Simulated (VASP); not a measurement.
**VASP on Y3B: levels and jobs varied**

How do the results for Y3B move with the method? The steps: relaxation of the start cell, second relaxation, reference run, volume scan with BLYP, fit for BLYP, full relaxation (optB88-vdW, through ASE), a single point (PW91 + D4, through ASE), changed input, relaxing cell and atoms (PBE, cell compressed, through ASE) and ionic relaxation at fixed cell (LDA, atoms displaced, through ASE). The cell is invented: it takes the structure of a Materials Project entry for GdY3 (space group 221 there), with some of its atoms replaced by other elements, volume scaled by an estimate. It may not be a known or stable phase.

Method: PBE; plane waves and PAW (Y_sv, B), in the first sound run; inputs show where later runs differ, in VASP 6.6.1.

**1. Starting point**

Before any relaxation, the start is as follows. Symmetry: Pm-3m, No. 221, cubic system. Conventional cell: a = 4.712 Å, b = 4.712 Å, c = 4.712 Å, α = 90.00°, β = 90.00°, γ = 90.00°. Y has 8 Y at 3.33 Å and 4 B at 3.33 Å nearest. Nearest to B lie 12 Y at 3.33 Å. It derives from GdY3. it takes the structure of a Materials Project entry for GdY3 (space group 221 there), with some of its atoms replaced by other elements, volume scaled by an estimate. Farther neighbours are not listed.

Coordinates:

```cif
data_structure
_symmetry_space_group_name_H-M 'P 1'
_symmetry_Int_Tables_number 1
_cell_length_a 4.7116
_cell_length_b 4.7116
_cell_length_c 4.7116
_cell_angle_alpha 90.000
_cell_angle_beta 90.000
_cell_angle_gamma 90.000
_cell_volume 104.60
loop_
_atom_site_label
_atom_site_type_symbol
_atom_site_fract_x
_atom_site_fract_y
_atom_site_fract_z
_atom_site_occupancy
Y1 Y 0.50000 0.00000 0.50000 1
Y2 Y 0.00000 0.50000 0.50000 1
Y3 Y 0.50000 0.50000 0.00000 1
B4 B 0.00000 0.00000 0.00000 1
```

**2. Relaxation of the start cell**

Properties are meant for the cell that this level of theory prefers, so cell and atoms are relaxed first (ISIF = 3) until forces and stress are small; EDIFFG sets the threshold. PBE, the usual starting point, adds the gradient of the density.

File INCAR:

```
SYSTEM = Y3B
PREC = Accurate
ENCUT = 420
EDIFF = 1E-06
NELM = 100
ISMEAR = -1
SIGMA = 0.05
LREAL = .FALSE.
ALGO = Normal
GGA = PE
NBANDS = 24
LORBIT = 11
LWAVE = .FALSE.
LCHARG = .FALSE.
KPAR = 2
IBRION = 2
NSW = 60
ISIF = 3
EDIFFG = -0.01
```

File POSCAR:

```
Y3B
1.0
    4.7116320000      0.0000000000      0.0000000000
    0.0000000000      4.7116320000      0.0000000000
    0.0000000000      0.0000000000      4.7116320000
Y B
3 1
Direct
    0.5000000000      0.0000000000      0.5000000000
    0.0000000000      0.5000000000      0.5000000000
    0.5000000000      0.5000000000      0.0000000000
    0.0000000000      0.0000000000      0.0000000000
```

File KPOINTS:

```
Automatic mesh
0
Gamma
5 5 5
0 0 0
```

The projector-augmented-wave data sets are Y_sv and B (PBE family, release 64).

Run with:

```console
$ mpirun -np 2 vasp_std
```

The log of the run:

```text
[banner, memory and clock lines left out]
running    2 mpi-ranks, on    1 nodes
 distrk:  each k-point on    1 cores,    2 groups
 distr:  one band on    1 cores,    1 groups

 POSCAR found type information on POSCAR Y B
 POSCAR found :  2 types and       4 ions
 LDA part: xc-table for (Slater+PW92), standard interpolation
 POSCAR, INCAR and KPOINTS ok, starting setup
 FFT: planning ... GRIDC
 FFT: planning ... GRID_SOFT
 FFT: planning ... GRID
 WAVECAR not read
 entering main loop
       N       E                     dE             d eps       ncg     rms          rms(c)
DAV:   1     0.150510011729E+03    0.15051E+03   -0.16146E+04   480   0.122E+03
DAV:   2    -0.856940346696E+01   -0.15908E+03   -0.15603E+03   544   0.294E+02
DAV:   3    -0.247850433448E+02   -0.16216E+02   -0.15869E+02   904   0.524E+01
DAV:   4    -0.255222805883E+02   -0.73724E+00   -0.73477E+00   640   0.121E+01
DAV:   5    -0.255422155553E+02   -0.19935E-01   -0.19932E-01   768   0.184E+00    0.333E+01
DAV:   6    -0.239334616618E+02    0.16088E+01   -0.11863E+01   592   0.958E+00    0.259E+01
DAV:   7    -0.237912947375E+02    0.14217E+00   -0.17730E+00   680   0.465E+00    0.126E+01
DAV:   8    -0.237976727242E+02   -0.63780E-02   -0.19500E-01   624   0.246E+00    0.119E+00
DAV:   9    -0.237959592201E+02    0.17135E-02   -0.78297E-02   664   0.961E-01    0.707E-01
DAV:  10    -0.237946783849E+02    0.12808E-02   -0.48058E-03   648   0.374E-01    0.311E-01
DAV:  11    -0.237941690287E+02    0.50936E-03   -0.14872E-03   672   0.134E-01    0.223E-01
DAV:  12    -0.237940853408E+02    0.83688E-04   -0.76710E-04   664   0.143E-01    0.476E-02
DAV:  13    -0.237940936270E+02   -0.82862E-05   -0.41030E-05   768   0.295E-02    0.280E-02
DAV:  14    -0.237940901441E+02    0.34829E-05   -0.79258E-06   560   0.112E-02    0.132E-02
DAV:  15    -0.237940891984E+02    0.94567E-06   -0.26250E-06   536   0.575E-03
   1 F= -.23794089E+02 E0= -.23766097E+02  d E =-.237941E+02
 curvature:   0.00 expect dE= 0.000E+00 dE for cont linesearch  0.000E+00
 trial: gam= 0.00000 g(F)=  0.000E+00 g(S)=  0.530E+00 ort = 0.000E+00 (trialstep = 0.100E+01)
 search vector abs. value=  0.530E+00
 bond charge predicted
       N       E                     dE             d eps       ncg     rms          rms(c)
DAV:   1    -0.292794949055E+02   -0.54854E+01   -0.10894E+02   664   0.612E+01    0.171E+01
DAV:   2    -0.248720028096E+02    0.44075E+01   -0.11609E+01   576   0.198E+01    0.746E+00
DAV:   3    -0.237572275089E+02    0.11148E+01   -0.61947E+00   704   0.115E+01    0.356E+00
DAV:   4    -0.239177499724E+02   -0.16052E+00   -0.62604E-01   688   0.286E+00    0.321E+00
DAV:   5    -0.239862702240E+02   -0.68520E-01   -0.64544E-02   768   0.811E-01    0.176E+00
DAV:   6    -0.240584341353E+02   -0.72164E-01   -0.84296E-02   816   0.893E-01    0.675E-01
DAV:   7    -0.240774845354E+02   -0.19050E-01   -0.29487E-02   808   0.648E-01    0.950E-02
DAV:   8    -0.240786724401E+02   -0.11879E-02   -0.35522E-03   800   0.203E-01    0.962E-02
DAV:   9    -0.240788012041E+02   -0.12876E-03   -0.46092E-04   672   0.948E-02    0.260E-02
DAV:  10    -0.240787979810E+02    0.32230E-05   -0.38316E-05   776   0.219E-02    0.645E-03
DAV:  11    -0.240787976321E+02    0.34896E-06   -0.29384E-06   584   0.691E-03
   2 F= -.24078798E+02 E0= -.24061633E+02  d E =-.284708E+00
 trial-energy change:   -0.284708  1 .order   -0.266528   -0.529904   -0.003151
 step:   1.0050(harm=  1.0060)  dis= 0.00000  next Energy=   -24.078805 (dE=-0.285E+00)
 reached required accuracy - stopping structural energy minimisation
```

Run time: 8.4 s. Hardware: 2 MPI ranks of Intel Xeon 6975P-C (Granite Rapids), shared host; peak memory 0.35 GiB; 16 s of CPU time.

The logs omit lines about the potential files and the build; timing stands in the text.

From OUTCAR (step 2):

```text
ion  position               nearest neighbor table
   1  0.500  0.000  0.500-   2 3.33   3 3.33   3 3.33   2 3.33   3 3.33   3 3.33   2 3.33   2 3.33

  LATTYP: Found a simple cubic cell.
 ALAT       =     4.7116320000

 Subroutine GETGRP returns: Found 48 space group operations
 (whereof 48 operations were pure point group operations)

The static configuration has the point symmetry O_h .

 Found     10 irreducible k-points:

   k-points           NKPTS =     10   k-points in BZ     NKDIM =     10   number of bands    NBANDS=     24

   dimension x,y,z NGX =    32 NGY =   32 NGZ =   32
   dimension x,y,z NGXF=    64 NGYF=   64 NGZF=   64

   ENCUT  =  420.0 eV  30.87 Ry    5.56 a.u.   7.87  7.87  7.87*2*pi/ulx,y,z

   NELECT =      36.0000    total number of electrons

 k-points in reciprocal lattice and weights: Automatic mesh
   0.00000000  0.00000000  0.00000000       0.008
   0.20000000  0.00000000  0.00000000       0.048
   0.40000000  0.00000000  0.00000000       0.048
   0.20000000  0.20000000  0.00000000       0.096
   0.40000000  0.20000000  0.00000000       0.192
   0.40000000  0.40000000  0.00000000       0.096
   0.20000000  0.20000000  0.20000000       0.064
   0.40000000  0.20000000  0.20000000       0.192
   0.40000000  0.40000000  0.20000000       0.192
   0.40000000  0.40000000  0.40000000       0.064

 average (electrostatic) potential at core
       1 -36.4231       2 -36.4231       3 -36.4231       4 -29.0509

 E-fermi :   3.9711

 k-point     1 :       0.0000    0.0000    0.0000
  band No.  band energies     occupation
    ...
     15       2.9649      2.00000
     16       2.9649      2.00000
     17       3.1622      2.00000
     18       3.1622      2.00000
     19       3.1622      2.00000
     20       4.4838      0.00007
     21       4.4838      0.00007
     22       4.4838      0.00007
     23       6.7354      0.00000
     24       7.6817      0.00000

 k-point     2 :       0.2000    0.0000    0.0000
  band No.  band energies     occupation
    ...
     15       2.2801      2.00000
     16       3.1241      2.00000
     17       3.1241      2.00000
     18       3.3073      2.00000
     19       3.4052      1.99998
     20       4.6125      0.00001
     21       4.6125      0.00001
     22       4.6810      0.00000
     23       7.2263      0.00000
     24       7.4660      0.00000

 k-point     3 :       0.4000    0.0000    0.0000
  band No.  band energies     occupation
    ...
     14       0.6975      2.00000
     15       1.9782      2.00000
     16       2.9753      2.00000
     17       2.9753      2.00000
     18       3.6006      1.99879
     19       4.4368      0.00018
     20       5.2990      0.00000
     21       5.2990      0.00000
     22       5.5840      0.00000
     23       6.5102      0.00000
    ...

  Total       -0.0227596     -0.0227596     -0.0227596      0.0000000     -0.0000000      0.0000000
  in kB       -0.4017248     -0.4017248     -0.4017248      0.0000000     -0.0000000      0.0000000
  external PRESSURE =      -0.4017248 kB  Pullay stress =       0.0000000 kB

  energy-cutoff  :      420.00
  volume of cell :       90.77
      direct lattice vectors                 reciprocal lattice vectors
     4.494164221 -0.000000000  0.000000000     0.222510783 -0.000000000  0.000000000
     0.000000000  4.494164221  0.000000000     0.000000000  0.222510783  0.000000000
    -0.000000000 -0.000000000  4.494164221    -0.000000000 -0.000000000  0.222510783

 POSITION                                       TOTAL-FORCE (eV/Angst)
 -----------------------------------------------------------------------------------
      2.24708     -0.00000      2.24708        -0.000000      0.000000      0.000000
     -0.00000      2.24708      2.24708        -0.000000     -0.000000      0.000000
      2.24708      2.24708      0.00000         0.000000      0.000000      0.000000
      0.00000      0.00000      0.00000         0.000000      0.000000      0.000000
 -----------------------------------------------------------------------------------
    total drift:                                0.000000     -0.000000     -0.000000

  FREE ENERGIE OF THE ION-ELECTRON SYSTEM (eV)
  ---------------------------------------------------
  free  energy   TOTEN  =       -24.0787976321 eV

  energy  without entropy=      -24.0444684107  energy(sigma->0) =      -24.06163302

 reached required accuracy - stopping structural energy minimisation

 total charge
# of ion       s       p       d       f       tot
--------------------------------------------------
    1        2.277   6.248   1.187   0.020   9.733
    2        2.277   6.248   1.187   0.020   9.733
    3        2.277   6.248   1.187   0.020   9.733
    4        0.653   0.790   0.000   0.000   1.443
--------------------------------------------------
tot          7.483  19.536   3.561   0.061  30.641

[... 3 further parts left out ...]
```

CONTCAR:

```
Y3B
   1.00000000000000
     4.4941642209092398   -0.0000000000000000    0.0000000000000000
     0.0000000000000000    4.4941642209092398    0.0000000000000000
    -0.0000000000000000   -0.0000000000000000    4.4941642209092398
  Y               B
     3     1
Direct
     0.5000000000000000    0.0000000000000000    0.5000000000000000
     0.0000000000000000    0.5000000000000000    0.5000000000000000
     0.5000000000000000    0.5000000000000000    0.0000000000000000
     0.0000000000000000    0.0000000000000000    0.0000000000000000
```

The k-mesh is coarse for a metal. After so large a change of volume the plane waves of the start cell no longer fit, so the final stress carries a basis-set error. The run keeps the 48 symmetry operations of its start, so it cannot find a distortion of lower symmetry.

The steps of the relaxation:

```
step  energy less that of the first step (eV)  largest force (eV/Å)  pressure (GPa)  volume (Å³)
   1                                   0.0000                0.0000           -5.86       104.60
   2                                  -0.2847                0.0000           -0.04        90.77
```

```
conventional cell, symmetrised  before  after   change
                         a (Å)   4.712  4.494   -4.6 %
                         b (Å)   4.712  4.494   -4.6 %
                         c (Å)   4.712  4.494   -4.6 %
              volume (Å³/atom)   26.15  22.69  -13.2 %
```

Final coordinates:

```
Y B
1.0
     4.49416    0.00000    0.00000
     0.00000    4.49416    0.00000
     0.00000    0.00000    4.49416
Y B
3 1
Direct
  0.50000 0.00000 0.50000
  0.00000 0.50000 0.50000
  0.50000 0.50000 0.00000
  0.00000 0.00000 0.00000
```

Numbers from this step:

| Property | Result |
| --- | --- |
| electrons | 36 |
| bands | 24 |
| irreducible k-points | 10 |
| symmetry operations | 48 |
| free energy (TOTEN) | -24.08 eV |
| energy at zero smearing | -24.06 eV |
| Fermi energy | 3.971 eV |
| pressure | -0.04017 GPa |
| metallic | yes |
| SCF cycles over all ionic steps | 26 |

It ends with forces that vanish by symmetry and a pressure of -0.04 GPa.

**3. Second relaxation**

The basis stayed that of the start cell while the cell moved. A rerun from the cell reached resets it; the error of the finite cutoff stays.

INCAR is that of step 2.

File POSCAR:

```
Y3B
1.0
    4.4941642209      0.0000000000      0.0000000000
    0.0000000000      4.4941642209      0.0000000000
    0.0000000000      0.0000000000      4.4941642209
Y B
3 1
Direct
    0.5000000000      0.0000000000      0.5000000000
    0.0000000000      0.5000000000      0.5000000000
    0.5000000000      0.5000000000      0.0000000000
    0.0000000000      0.0000000000      0.0000000000
```

KPOINTS is that of step 2.

Run with:

```console
$ mpirun -np 2 vasp_std
```

The log of the run:

```text
[... set-up lines as in an earlier step ...]
 entering main loop
       N       E                     dE             d eps       ncg     rms          rms(c)
DAV:   1     0.153798711813E+03    0.15380E+03   -0.16304E+04   480   0.125E+03
DAV:   2    -0.967922830765E+01   -0.16348E+03   -0.15994E+03   560   0.299E+02
DAV:   3    -0.251084212993E+02   -0.15429E+02   -0.14948E+02   880   0.528E+01
DAV:   4    -0.256454511917E+02   -0.53703E+00   -0.53508E+00   640   0.111E+01
DAV:   5    -0.256577939361E+02   -0.12343E-01   -0.12341E-01   744   0.152E+00    0.381E+01
DAV:   6    -0.241204321314E+02    0.15374E+01   -0.10111E+01   592   0.941E+00    0.283E+01
DAV:   7    -0.240569462196E+02    0.63486E-01   -0.15959E+00   696   0.485E+00    0.115E+01
DAV:   8    -0.240789088714E+02   -0.21963E-01   -0.15181E-01   680   0.199E+00    0.136E+00
DAV:   9    -0.240765832582E+02    0.23256E-02   -0.38450E-02   656   0.964E-01    0.448E-01
DAV:  10    -0.240760790985E+02    0.50416E-03   -0.20594E-03   664   0.269E-01    0.224E-01
DAV:  11    -0.240757659018E+02    0.31320E-03   -0.96640E-04   672   0.108E-01    0.158E-01
DAV:  12    -0.240757451378E+02    0.20764E-04   -0.27402E-04   664   0.104E-01    0.353E-02
DAV:  13    -0.240757479472E+02   -0.28094E-05   -0.16940E-05   744   0.222E-02    0.828E-03
DAV:  14    -0.240757465305E+02    0.14168E-05   -0.99102E-06   528   0.857E-03    0.165E-03
DAV:  15    -0.240757465097E+02    0.20747E-07   -0.28476E-07   416   0.268E-03
   1 F= -.24075747E+02 E0= -.24058579E+02  d E =-.240757E+02
 curvature:   0.00 expect dE= 0.000E+00 dE for cont linesearch  0.000E+00
 trial: gam= 0.00000 g(F)=  0.000E+00 g(S)=  0.222E-04 ort = 0.000E+00 (trialstep = 0.100E+01)
 search vector abs. value=  0.222E-04
 reached required accuracy - stopping structural energy minimisation
```

Elapsed: 5.2 s, on 2 MPI ranks; peak memory 0.33 GiB; 9.3 s of CPU time.

OUTCAR, selected parts (step 3):

```text
  LATTYP: Found a simple cubic cell.
 ALAT       =     4.4941642209

The static configuration has the point symmetry O_h .

 Found     10 irreducible k-points:

   dimension x,y,z NGX =    30 NGY =   30 NGZ =   30
   dimension x,y,z NGXF=    60 NGYF=   60 NGZF=   60

   ENCUT  =  420.0 eV  30.87 Ry    5.56 a.u.   7.51  7.51  7.51*2*pi/ulx,y,z

   NELECT =      36.0000    total number of electrons

 E-fermi :   3.9711

 k-point     1 :       0.0000    0.0000    0.0000
  band No.  band energies     occupation
    ...
     15       2.9648      2.00000
     16       2.9648      2.00000
     17       3.1622      2.00000
     18       3.1622      2.00000
     19       3.1622      2.00000
     20       4.4840      0.00007
     21       4.4840      0.00007
     22       4.4840      0.00007
     23       6.7354      0.00000
     24       7.6817      0.00000

 k-point     2 :       0.2000    0.0000    0.0000
  band No.  band energies     occupation
    ...
     15       2.2801      2.00000
     16       3.1242      2.00000
     17       3.1242      2.00000
     18       3.3073      2.00000
     19       3.4052      1.99998
     20       4.6126      0.00001
     21       4.6126      0.00001
     22       4.6811      0.00000
     23       7.2263      0.00000
     24       7.4660      0.00000

  Total       -0.0247537     -0.0247537     -0.0247537      0.0000000     -0.0000000     -0.0000000
  in kB       -0.4369214     -0.4369214     -0.4369214      0.0000000     -0.0000000     -0.0000000
  external PRESSURE =      -0.4369214 kB  Pullay stress =       0.0000000 kB

  energy-cutoff  :      420.00
  volume of cell :       90.77
      direct lattice vectors                 reciprocal lattice vectors
     4.494164221  0.000000000  0.000000000     0.222510783  0.000000000  0.000000000
     0.000000000  4.494164221  0.000000000     0.000000000  0.222510783  0.000000000
     0.000000000  0.000000000  4.494164221     0.000000000  0.000000000  0.222510783

 POSITION                                       TOTAL-FORCE (eV/Angst)
 -----------------------------------------------------------------------------------
      2.24708      0.00000      2.24708         0.000000      0.000000      0.000000
      0.00000      2.24708      2.24708         0.000000      0.000000      0.000000
      2.24708      2.24708      0.00000         0.000000      0.000000      0.000000
      0.00000      0.00000      0.00000         0.000000      0.000000      0.000000
 -----------------------------------------------------------------------------------
    total drift:                                0.000000      0.000000     -0.000000

  FREE ENERGIE OF THE ION-ELECTRON SYSTEM (eV)
  ---------------------------------------------------
  free  energy   TOTEN  =       -24.0757465097 eV

  energy  without entropy=      -24.0414117987  energy(sigma->0) =      -24.05857915

 total charge
# of ion       s       p       d       f       tot
--------------------------------------------------
    1        2.277   6.248   1.187   0.020   9.732
    2        2.277   6.248   1.187   0.020   9.732
    3        2.277   6.248   1.187   0.020   9.732
    4        0.653   0.790   0.000   0.000   1.443
--------------------------------------------------
tot          7.483  19.534   3.562   0.061  30.640

[... 4 parts as in an earlier step ...]

[... 6 further parts left out ...]
```

Little changed from the start: no atom moved by 0.005 Å and no cell edge by 0.1 %.

Numbers from this step:

```yaml
pressure: -0.04369 GPa
scf_cycles_over_all_ionic_steps: 15
```

It ends with forces that vanish by symmetry and a pressure of -0.04 GPa. The volume moved by under 0.01 %: the run met its threshold at the first step.

(Part 1 of 6 ends here.)

[Lines on the potential files, build, host, timing and source positions are cut from VASP's logs without a mark.]

[Logs are printed without paths, hosts, clocks, repeated set-up lines and the standing remarks that a program may print on its own settings, such as how far it seeks lower states.]

[Hosts, paths, dates, database ids (printed as entryN), source tags and the programs' standing remarks are cut or masked in the printed files.]

[A measured line is paired with the nearest computed mode of its activity, which favours agreement.]

[In band tables of VASP the shares of atoms and orbitals are scaled to a sum of 1 inside the atoms' spheres.]
